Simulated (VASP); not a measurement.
## CrTe: what a Hubbard U does to the moments

Aim: follow the moments of CrTe as U grows. The starting structure is a measured crystal structure from the Crystallography Open Database. The reference starts from ferromagnetic moments.

Program: VASP 6.6.1. Level of theory: Kohn-Sham DFT with plane waves and PAW; PBEsol, PBEsol+U (Cr d 2 eV), PBEsol+U (Cr d 4 eV) and PBEsol+U (Cr d 6 eV). Results are calculated unless marked as measured.

### 1. Set-up

It takes space group P6_3/mmc (No. 194, hexagonal). Conventional cell: a = 3.981 Å, b = 3.981 Å, c = 6.211 Å, α = 90.00°, β = 90.00°, γ = 120.00°. Nearest to Te lie 6 Cr at 2.77 Å. Nearest to Cr lie 6 Te at 2.77 Å and 2 Cr at 3.11 Å. Farther neighbours and most contacts between anions are not listed.

### 2. Run with PBEsol

PBEsol restores the gradient expansion of exchange and is tuned for the cells of solids.

INCAR

```
SYSTEM = CrTe
PREC = Accurate
ENCUT = 400
EDIFF = 1E-06
NELM = 150
ISMEAR = 1
SIGMA = 0.15
LREAL = .FALSE.
ALGO = Normal
GGA = PS
NBANDS = 26
ISPIN = 2
MAGMOM = 0 0 3 3
LMAXMIX = 4
LORBIT = 11
LWAVE = .FALSE.
LCHARG = .FALSE.
KPAR = 4
```

POSCAR

```
CrTe
1.0
    3.9810000000      0.0000000000      0.0000000000
   -1.9905000000      3.4476471325      0.0000000000
    0.0000000000      0.0000000000      6.2110000000
Te Cr
2 2
Direct
    0.6666666667      0.3333333333      0.7500000000
    0.3333333333      0.6666666667      0.2500000000
    0.0000000000      0.0000000000      0.5000000000
    0.0000000000      0.0000000000      0.0000000000
```

KPOINTS

```
Automatic mesh
0
Gamma
10 10 6
0 0 0
```

Potentials, in the order of the species: Te and Cr_pv (PBE family, release 64).

The run is started by

```console
> mpirun -np 4 vasp_std
```

Log:

```text
[banner, memory and clock lines left out]
running    4 mpi-ranks, on    1 nodes
 distrk:  each k-point on    1 cores,    4 groups
 distr:  one band on    1 cores,    1 groups

 POSCAR found type information on POSCAR TeCr
 POSCAR found :  2 types and       4 ions
|                                                                             |
|               ----> ADVICE to this user running VASP <----                  |
|                                                                             |
|     You enforced a specific xc type in the INCAR file but a different       |
|     [... a line on the potential file left out ...]
|     I HOPE YOU KNOW WHAT YOU ARE DOING!                                     |
|                                                                             |

 LDA part: xc-table for (Slater+PW92), standard interpolation
 POSCAR, INCAR and KPOINTS ok, starting setup
 FFT: planning ... GRIDC
 FFT: planning ... GRID_SOFT
 FFT: planning ... GRID
 WAVECAR not read
 entering main loop
       N       E                     dE             d eps       ncg     rms          rms(c)
DAV:   1     0.270958854549E+03    0.27096E+03   -0.16476E+04  6776   0.110E+03
DAV:   2    -0.114211845481E+02   -0.28238E+03   -0.27241E+03  6028   0.330E+02
DAV:   3    -0.278472770232E+02   -0.16426E+02   -0.15940E+02  7168   0.809E+01
DAV:   4    -0.282862642507E+02   -0.43899E+00   -0.43723E+00  6822   0.122E+01
DAV:   5    -0.283001241070E+02   -0.13860E-01   -0.13857E-01  7942   0.222E+00    0.134E+01
DAV:   6    -0.280224265858E+02    0.27770E+00   -0.18927E+01  6650   0.359E+01    0.129E+01
DAV:   7    -0.272208580411E+02    0.80157E+00   -0.41390E+00  6434   0.203E+01    0.522E+00
DAV:   8    -0.272725819000E+02   -0.51724E-01   -0.29309E-01  6352   0.249E+00    0.341E+00
DAV:   9    -0.272743246221E+02   -0.17427E-02   -0.27851E-02  6780   0.997E-01    0.152E+00
DAV:  10    -0.272781090733E+02   -0.37845E-02   -0.68219E-03  6574   0.630E-01    0.920E-01
DAV:  11    -0.272778748944E+02    0.23418E-03   -0.47433E-03  6932   0.429E-01    0.358E-01
DAV:  12    -0.272781010850E+02   -0.22619E-03   -0.45952E-04  6288   0.136E-01    0.135E-01
DAV:  13    -0.272781068740E+02   -0.57890E-05   -0.53854E-05  7702   0.537E-02    0.362E-02
DAV:  14    -0.272781091450E+02   -0.22711E-05   -0.11079E-05  6446   0.176E-02    0.118E-02
DAV:  15    -0.272781091476E+02   -0.25530E-08   -0.30902E-06  4242   0.143E-02
   1 F= -.27278109E+02 E0= -.27276958E+02  d E =-.345241E-02  mag=     7.1220
```

The job ended after 40 s (4 MPI ranks of AMD EPYC 9R14 (Zen 4), shared host; peak memory 1.1 GiB; 2.6 min of CPU time).

The logs omit lines about the potential files and the build; timing stands in the text.

OUTCAR, selected parts (step 2):

```text
ion  position               nearest neighbor table
   1  0.667  0.333  0.750-   3 2.77   4 2.77   3 2.77   4 2.77   3 2.77   4 2.77
   2  0.333  0.667  0.250-   3 2.77   4 2.77   3 2.77   4 2.77   3 2.77   4 2.77
   3  0.000  0.000  0.500-   1 2.77   2 2.77   1 2.77   2 2.77   1 2.77   2 2.77   4 3.11   4 3.11

  LATTYP: Found a hexagonal cell.
 ALAT       =     3.9810000000
 C/A-ratio  =     1.5601607636

 Subroutine GETGRP returns: Found 24 space group operations
 (whereof 12 operations were pure point group operations)

The static configuration has the point symmetry D_3d.
 The point group associated with its full space group is D_6h.

 Found     56 irreducible k-points:

   k-points           NKPTS =     56   k-points in BZ     NKDIM =     56   number of bands    NBANDS=     26

   dimension x,y,z NGX =    28 NGY =   28 NGZ =   42
   dimension x,y,z NGXF=    56 NGYF=   56 NGZF=   84

   ENCUT  =  400.0 eV  29.40 Ry    5.42 a.u.   6.49  6.49 10.13*2*pi/ulx,y,z

   NELECT =      36.0000    total number of electrons

 k-points in reciprocal lattice and weights: Automatic mesh
   0.00000000  0.00000000  0.00000000       0.002
   0.10000000  0.00000000  0.00000000       0.010
   0.20000000  0.00000000  0.00000000       0.010
   0.30000000  0.00000000  0.00000000       0.010
   0.40000000  0.00000000  0.00000000       0.010
   0.50000000  0.00000000  0.00000000       0.005
   0.10000000  0.10000000  0.00000000       0.010
   0.20000000  0.10000000  0.00000000       0.020
   0.30000000  0.10000000  0.00000000       0.020
[...]
0.40000000  0.20000000  0.50000000       0.010
   0.30000000  0.30000000  0.50000000       0.010

 average (electrostatic) potential at core
       1 -86.2057       2 -86.2057       3 -67.3330       4 -67.3330

 E-fermi :   8.6810

 spin component 1
 k-point     1 :       0.0000    0.0000    0.0000
  band No.  band energies     occupation
    ...
     18       7.5033      1.00000
     19       7.6344      1.00000
     20       7.6344      1.00000
     21       8.2484      1.00018
     22       8.5681      0.97691
     23      10.6993     -0.00000
     24      10.6993     -0.00000
     25      11.0606     -0.00000
     26      11.8436      0.00000

 k-point     2 :       0.1000    0.0000    0.0000
  band No.  band energies     occupation
    ...
     18       7.4030      1.00000
     19       7.5004      1.00000
     20       7.7136      1.00000
     21       8.5465      1.01084
     22       8.6743      0.53791
     23       9.9188     -0.00000
     24      10.5738     -0.00000
     25      11.8744      0.00000
     26      12.5517      0.00000

 k-point     3 :       0.2000    0.0000    0.0000
  band No.  band energies     occupation
    ...
     17       7.2311      1.00000
     18       7.3120      1.00000
     19       7.4937      1.00000
     20       7.6915      1.00000
     21       8.4636      1.02983
     22       9.1509     -0.00004
     23       9.3173     -0.00000
     24      10.4917     -0.00000
     25      12.1270      0.00000
     26      13.3204      0.00000

 k-point     4 :       0.3000    0.0000    0.0000
  band No.  band energies     occupation
    ...
     18       7.2381      1.00000
     19       7.4672      1.00000
     20       7.4888      1.00000
     21       8.2418      1.00014
     22       8.6234      0.79979
     23       9.5975     -0.00000
     24      10.6063     -0.00000
     25      11.9649      0.00000
     26      12.5140      0.00000

 k-point     5 :       0.4000    0.0000    0.0000
  band No.  band energies     occupation
    ...
     18       7.2032      1.00000
     19       7.2261      1.00000
     20       7.4924      1.00000
     21       7.8416      1.00000
     22       8.4152      1.01554
     23       9.4619     -0.00000
     24      10.7568     -0.00000
     25      11.8106      0.00000
     26      12.5022      0.00000

 k-point     6 :       0.5000    0.0000    0.0000
  band No.  band energies     occupation
    ...
     18       7.1884      1.00000
     19       7.2489      1.00000
     20       7.4989      1.00000
     21       7.6119      1.00000
     22       8.3858      1.00886
     23       9.3807     -0.00000
     24      10.8185     -0.00000
     25      11.7398      0.00000
     26      12.3245      0.00000

  Total        0.1626134      0.1626134     -1.1941633      0.0000000      0.0000000      0.0000000
  in kB        3.0562611      3.0562611    -22.4438718      0.0000000      0.0000000      0.0000000
  external PRESSURE =      -5.4437832 kB  Pullay stress =       0.0000000 kB

  energy-cutoff  :      400.00
  volume of cell :       85.25
      direct lattice vectors                 reciprocal lattice vectors
     3.981000000  0.000000000  0.000000000     0.251193168  0.145026443  0.000000000
    -1.990500000  3.447647133  0.000000000     0.000000000  0.290052886  0.000000000
     0.000000000  0.000000000  6.211000000     0.000000000  0.000000000  0.161004669

 POSITION                                       TOTAL-FORCE (eV/Angst)
 -----------------------------------------------------------------------------------
      1.99050      1.14922      4.65825         0.000000      0.000000      0.000000
     -0.00000      2.29843      1.55275         0.000000     -0.000000      0.000000
      0.00000      0.00000      3.10550        -0.000000     -0.000000      0.000000
      0.00000      0.00000      0.00000        -0.000000     -0.000000      0.000000
 -----------------------------------------------------------------------------------
    total drift:                               -0.000000      0.000000      0.000000

  FREE ENERGIE OF THE ION-ELECTRON SYSTEM (eV)
  ---------------------------------------------------
  free  energy   TOTEN  =       -27.2781091476 eV

  energy  without entropy=      -27.2746567393  energy(sigma->0) =      -27.27695834

 total charge
# of ion       s       p       d       tot
------------------------------------------
    1        1.352   2.042   0.062   3.455
    2        1.352   2.042   0.062   3.455
    3        0.233   6.190   4.208  10.632
    4        0.233   6.190   4.208  10.632
--------------------------------------------------
tot          3.170  16.463   8.541  28.174

 magnetization (x)
# of ion       s       p       d       tot
------------------------------------------
    1        0.006  -0.126   0.024  -0.097
    2        0.006  -0.126   0.024  -0.097
    3        0.040   0.033   3.282   3.355
    4        0.040   0.033   3.282   3.355
--------------------------------------------------
tot          0.091  -0.185   6.610   6.516

[... 6 further parts left out ...]
```

The PAW data sets were made with PBE, which is usual practice but a small mismatch for other functionals.

PBEsol: the moments inside the Cr spheres have a mean size of 3.35 μB, and the cell carries 7.12 μB, with no gap.

### 3. Run with PBEsol+U (Cr d 2 eV)

The U is chosen by hand, not computed for this crystal, and pushes the named shell towards whole occupations. Against step 2 the input has LDAU = .TRUE., LDAUTYPE = 2, LDAUL = -1 2, LDAUU = 0 2, LDAUJ = 0 0, LDAUPRINT = 1 and LASPH = .TRUE..

INCAR, as its differences from that of step 2:

```diff
@@ -13,2 +13,9 @@
 MAGMOM = 0 0 3 3
+LDAU = .TRUE.
+LDAUTYPE = 2
+LDAUL = -1 2
+LDAUU = 0 2
+LDAUJ = 0 0
+LDAUPRINT = 1
+LASPH = .TRUE.
 LMAXMIX = 4
```

POSCAR is that of step 2.

KPOINTS is that of step 2.

The run is started by

```console
> mpirun -np 4 vasp_std
```

Log:

```text
[banner, memory and clock lines left out]
running    4 mpi-ranks, on    1 nodes
[...]
[... a notice as in an earlier step ...]

 LDA part: xc-table for (Slater+PW92), standard interpolation
 POSCAR, INCAR and KPOINTS ok, starting setup
[...]
entering main loop
       N       E                     dE             d eps       ncg     rms          rms(c)
DAV:   1     0.275256010836E+03    0.27526E+03   -0.16473E+04  6784   0.110E+03
DAV:   2    -0.772357859517E+01   -0.28298E+03   -0.27294E+03  6070   0.331E+02
DAV:   3    -0.240268971329E+02   -0.16303E+02   -0.15862E+02  7172   0.808E+01
DAV:   4    -0.244657261213E+02   -0.43883E+00   -0.43711E+00  6862   0.122E+01
[...]
DAV:  13    -0.250055277154E+02   -0.19682E-04   -0.63154E-05  7064   0.503E-02    0.297E-02
DAV:  14    -0.250055291275E+02   -0.14121E-05   -0.15420E-05  6686   0.183E-02    0.138E-02
DAV:  15    -0.250055290859E+02    0.41570E-07   -0.31821E-06  5624   0.129E-02
   1 F= -.25005529E+02 E0= -.25006009E+02  d E =0.143945E-02  mag=     7.9245
```

Run time: 41 s. Hardware: 4 MPI ranks; peak memory 1.1 GiB; 2.7 min of CPU time.

Parts of OUTCAR (step 3):

```text
  Total        3.1190584      3.1190584      2.6835370      0.0000000     -0.0000000      0.0000000
  in kB       58.6215862     58.6215862     50.4361186      0.0000000     -0.0000000      0.0000000
  external PRESSURE =      55.8930970 kB  Pullay stress =       0.0000000 kB

 POSITION                                       TOTAL-FORCE (eV/Angst)
 -----------------------------------------------------------------------------------
      1.99050      1.14922      4.65825        -0.000000      0.000000      0.000000
     -0.00000      2.29843      1.55275         0.000000     -0.000000      0.000000
      0.00000      0.00000      3.10550        -0.000000     -0.000000      0.000000
      0.00000      0.00000      0.00000        -0.000000     -0.000000      0.000000
 -----------------------------------------------------------------------------------
    total drift:                               -0.000000      0.000000      0.000000

  FREE ENERGIE OF THE ION-ELECTRON SYSTEM (eV)
  ---------------------------------------------------
  free  energy   TOTEN  =       -25.0055290859 eV

  energy  without entropy=      -25.0069685339  energy(sigma->0) =      -25.00600890

 magnetization (x)
# of ion       s       p       d       tot
------------------------------------------
    1        0.007  -0.176   0.028  -0.142
    2        0.007  -0.176   0.028  -0.142
    3        0.043   0.038   3.700   3.781
    4        0.043   0.038   3.700   3.781
--------------------------------------------------
tot          0.100  -0.277   7.456   7.279

[... 2 parts as in an earlier step ...]

[... 1 further part left out ...]
[key lines of the parts left out:]
E-fermi :   8.7227
```

PBEsol+U (Cr d 2 eV): the moments inside the Cr spheres have a mean size of 3.78 μB, and the cell carries 7.92 μB, with no gap.

### 4. Run with PBEsol+U (Cr d 4 eV)

Against step 2 the input has LDAU = .TRUE., LDAUTYPE = 2, LDAUL = -1 2, LDAUU = 0 4, LDAUJ = 0 0, LDAUPRINT = 1 and LASPH = .TRUE..

INCAR, as its differences from that of step 3:

```diff
@@ -16,3 +16,3 @@
 LDAUL = -1 2
-LDAUU = 0 2
+LDAUU = 0 4
 LDAUJ = 0 0
```

POSCAR is that of step 3.

KPOINTS is that of step 3.

The run is started by

```console
> mpirun -np 4 vasp_std
```

Log:

```text
[... set-up lines as in an earlier step ...]
 entering main loop
       N       E                     dE             d eps       ncg     rms          rms(c)
DAV:   1     0.279549864512E+03    0.27955E+03   -0.16469E+04  6784   0.110E+03
DAV:   2    -0.400204335947E+01   -0.28355E+03   -0.27361E+03  6076   0.331E+02
DAV:   3    -0.202755935481E+02   -0.16274E+02   -0.15878E+02  7234   0.808E+01
DAV:   4    -0.207152234220E+02   -0.43963E+00   -0.43787E+00  6806   0.122E+01
[...]
DAV:  13    -0.230740842921E+02   -0.41410E-05   -0.54274E-05  7774   0.476E-02    0.329E-02
DAV:  14    -0.230740845367E+02   -0.24457E-06   -0.13485E-05  6356   0.184E-02    0.170E-02
DAV:  15    -0.230740848223E+02   -0.28563E-06   -0.30293E-06  5534   0.996E-03
   1 F= -.23074085E+02 E0= -.23074389E+02  d E =0.913769E-03  mag=     7.9997
```

Run time: 43 s. Hardware: 4 MPI ranks; peak memory 1.1 GiB.

Parts of OUTCAR (step 4):

```text
  Total        4.2866540      4.2866540      4.0565013      0.0000000     -0.0000000     -0.0000000
  in kB       80.5661284     80.5661284     76.2404904      0.0000000     -0.0000000     -0.0000000
  external PRESSURE =      79.1242490 kB  Pullay stress =       0.0000000 kB

 POSITION                                       TOTAL-FORCE (eV/Angst)
 -----------------------------------------------------------------------------------
      1.99050      1.14922      4.65825         0.000000     -0.000000      0.000000
     -0.00000      2.29843      1.55275        -0.000000      0.000000      0.000000
      0.00000      0.00000      3.10550         0.000000      0.000000      0.000000
      0.00000      0.00000      0.00000         0.000000      0.000000      0.000000
 -----------------------------------------------------------------------------------
    total drift:                               -0.000000      0.000000      0.000000

  FREE ENERGIE OF THE ION-ELECTRON SYSTEM (eV)
  ---------------------------------------------------
  free  energy   TOTEN  =       -23.0740848223 eV

  energy  without entropy=      -23.0749985918  energy(sigma->0) =      -23.07438941

 magnetization (x)
# of ion       s       p       d       tot
------------------------------------------
    1        0.003  -0.234   0.026  -0.206
    2        0.003  -0.234   0.026  -0.206
    3        0.042   0.036   3.863   3.941
    4        0.042   0.036   3.863   3.941
--------------------------------------------------
tot          0.089  -0.396   7.777   7.470

[... 2 parts as in an earlier step ...]

[... 1 further part left out ...]
[key lines of the parts left out:]
E-fermi :   8.5697
```

PBEsol+U (Cr d 4 eV): the moments inside the Cr spheres have a mean size of 3.94 μB, and the cell carries 8.00 μB, with no gap.

### 5. Run with PBEsol+U (Cr d 6 eV)

Against step 2 the input has LDAU = .TRUE., LDAUTYPE = 2, LDAUL = -1 2, LDAUU = 0 6, LDAUJ = 0 0, LDAUPRINT = 1 and LASPH = .TRUE..

INCAR, as its differences from that of step 4:

```diff
@@ -16,3 +16,3 @@
 LDAUL = -1 2
-LDAUU = 0 4
+LDAUU = 0 6
 LDAUJ = 0 0
```

POSCAR is that of step 4.

KPOINTS is that of step 4.

The run is started by

```console
> mpirun -np 4 vasp_std
```

Log:

```text
[... set-up lines as in an earlier step ...]
 entering main loop
       N       E                     dE             d eps       ncg     rms          rms(c)
DAV:   1     0.283751127053E+03    0.28375E+03   -0.16466E+04  6784   0.110E+03
DAV:   2    -0.287669167994E+00   -0.28404E+03   -0.27416E+03  6074   0.331E+02
DAV:   3    -0.165890083172E+02   -0.16301E+02   -0.15931E+02  7270   0.809E+01
DAV:   4    -0.170303365163E+02   -0.44133E+00   -0.43961E+00  6848   0.123E+01
[...]
DAV:  14    -0.213413007796E+02   -0.48071E-05   -0.18702E-05  6750   0.224E-02    0.188E-02
DAV:  15    -0.213413026502E+02   -0.18706E-05   -0.62725E-06  6196   0.137E-02    0.870E-03
DAV:  16    -0.213413027585E+02   -0.10830E-06   -0.79275E-07  3682   0.568E-03
   1 F= -.21341303E+02 E0= -.21341909E+02  d E =0.182012E-02  mag=     7.9997
```

Run time: 45 s. Hardware: 4 MPI ranks; peak memory 1 GiB.

OUTCAR, selected parts (step 5):

```text
  Total        5.1005202      5.1005202      4.9523091      0.0000000      0.0000000      0.0000000
  in kB       95.8624534     95.8624534     93.0768778      0.0000000      0.0000000      0.0000000
  external PRESSURE =      94.9339282 kB  Pullay stress =       0.0000000 kB

  FREE ENERGIE OF THE ION-ELECTRON SYSTEM (eV)
  ---------------------------------------------------
  free  energy   TOTEN  =       -21.3413027585 eV

  energy  without entropy=      -21.3431228821  energy(sigma->0) =      -21.34190947

 magnetization (x)
# of ion       s       p       d       tot
------------------------------------------
    1       -0.002  -0.285   0.023  -0.263
    2       -0.002  -0.285   0.023  -0.263
    3        0.040   0.034   3.990   4.064
    4        0.040   0.034   3.990   4.064
--------------------------------------------------
tot          0.076  -0.502   8.026   7.601

[... 3 parts as in an earlier step ...]

[... 1 further part left out ...]
[key lines of the parts left out:]
E-fermi :   8.3784
```

PBEsol+U (Cr d 6 eV): the moments inside the Cr spheres have a mean size of 4.06 μB, and the cell carries 8.00 μB, with no gap.

### 6. All runs side by side

| run | mean size of the moment on Cr (μB) | cell (μB) | gap on the mesh (eV) | core minutes |
| --- | --- | --- | --- | --- |
| PBEsol | 3.35 | 7.12 | none | 2.67 |
| PBEsol+U (Cr d 2 eV) | 3.78 | 7.92 | none | 2.73 |
| PBEsol+U (Cr d 4 eV) | 3.94 | 8.0 | none | 2.87 |
| PBEsol+U (Cr d 6 eV) | 4.06 | 8.0 | none | 3.0 |

Core minutes are wall time times ranks of the run shown, on a shared host.

### 7. Results

```
mean size of the moment on Cr, PBEsol               : 3.35 μB
mean size of the moment on Cr, PBEsol+U (Cr d 2 eV) : 3.78 μB
mean size of the moment on Cr, PBEsol+U (Cr d 4 eV) : 3.94 μB
mean size of the moment on Cr, PBEsol+U (Cr d 6 eV) : 4.06 μB
```

In words: In order of rising U the Cr moment is 3.35, 3.78, 3.94, 4.06 μB, and no run opens a gap in this ferromagnetic order. DFT+U can end in one of several states, and no search among them was made. LASPH is on in some of these runs and off in others, which adds a little to the differences. Orbital moments aren't included. Moments are counted inside the PAW spheres, so the part between the atoms is missing from them. The magnetic order was set by hand and not searched for; longer or canted orders weren't tried. Further runs on this material are not shown.

[Lines on the potential files, build, host, timing and source positions are cut from VASP's logs without a mark.]

[Logs are printed without paths, hosts, clocks, repeated set-up lines and the standing remarks that a program may print on its own settings, such as how far it seeks lower states.]

[Hosts, paths, dates, database ids (printed as entryN), source tags and the programs' standing remarks are cut or masked in the printed files.]
